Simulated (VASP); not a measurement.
CsMg3:

```
Cs Mg
1.0
     3.75260    0.00000    0.00000
     0.00000    4.90076    0.00000
     0.00000    0.00000    8.43452
Cs Mg
1 3
Direct
  0.50000 0.00000 0.13759
  0.50000 0.50000 0.74904
  0.00000 0.50000 0.44918
  0.00000 0.00000 0.66419
```

The cell comes from a database or a generator and needn't be the stable form of this composition.

- Program: VASP 6.6.1
- Task: relaxation of cell and atoms
- Functional: optB88-vdW
- Potentials or basis: VASP PAW PBE potentials, release 64 (Cs_sv, Mg)
- Cutoff: 600 eV
- k mesh: 5 × 5 × 3
- Occupations: fermi-dirac, width 0.05 eV
- Spin: no spin polarisation

At the start: pressure -0.2 GPa; volume 38.78 Å³/atom.

Question: How do energy, volume and symmetry change on relaxing?

Answer: Over 14 steps the energy falls by 8.7 meV/atom and the volume is 37.32 Å³/atom (-3.8 %); space group Pmm2 (No. 25, to 0.05 Å).

Step by step:
```csv
step,energy change (eV),largest force (eV/Å),pressure (GPa),volume (Å³)
1,0.0000,0.0949,-0.25,155.12
2,-0.0124,0.0716,-0.19,153.77
3,-0.0243,0.0288,-0.03,150.89
4,-0.0243,0.0288,-0.02,150.75
5,-0.0260,0.0264,0.00,150.42
6,-0.0302,0.0270,0.05,149.41
7,-0.0305,0.0760,0.20,147.29
8,-0.0322,0.0443,0.12,148.43
9,-0.0323,0.0499,0.13,148.22
10,-0.0332,0.0533,-0.06,149.94
11,-0.0333,0.0527,-0.02,149.54
12,-0.0338,0.0401,-0.01,149.49
13,-0.0344,0.0084,0.00,149.35
14,-0.0346,0.0051,-0.01,149.30
```

Final structure:
```
Cs Mg
1.0
     3.65315    0.00000    0.00000
     0.00000    5.09402    0.00000
     0.00000    0.00000    8.02280
Cs Mg
1 3
Direct
  0.50000 0.00000 0.13784
  0.50000 0.50000 0.75289
  0.00000 0.50000 0.44702
  0.00000 0.00000 0.66225
```

Caveat: the PAW data sets were made with another functional, which shifts forces and pressure a little.

The optB88-vdW cell relaxation behind this (4 atoms in its input) needed 16 min of wall time on one MPI rank of Intel Xeon 6975P-C (Granite Rapids). Launch command: `mpirun -np 1 vasp_std > vasp.out`. The host was shared, so the time is rough.
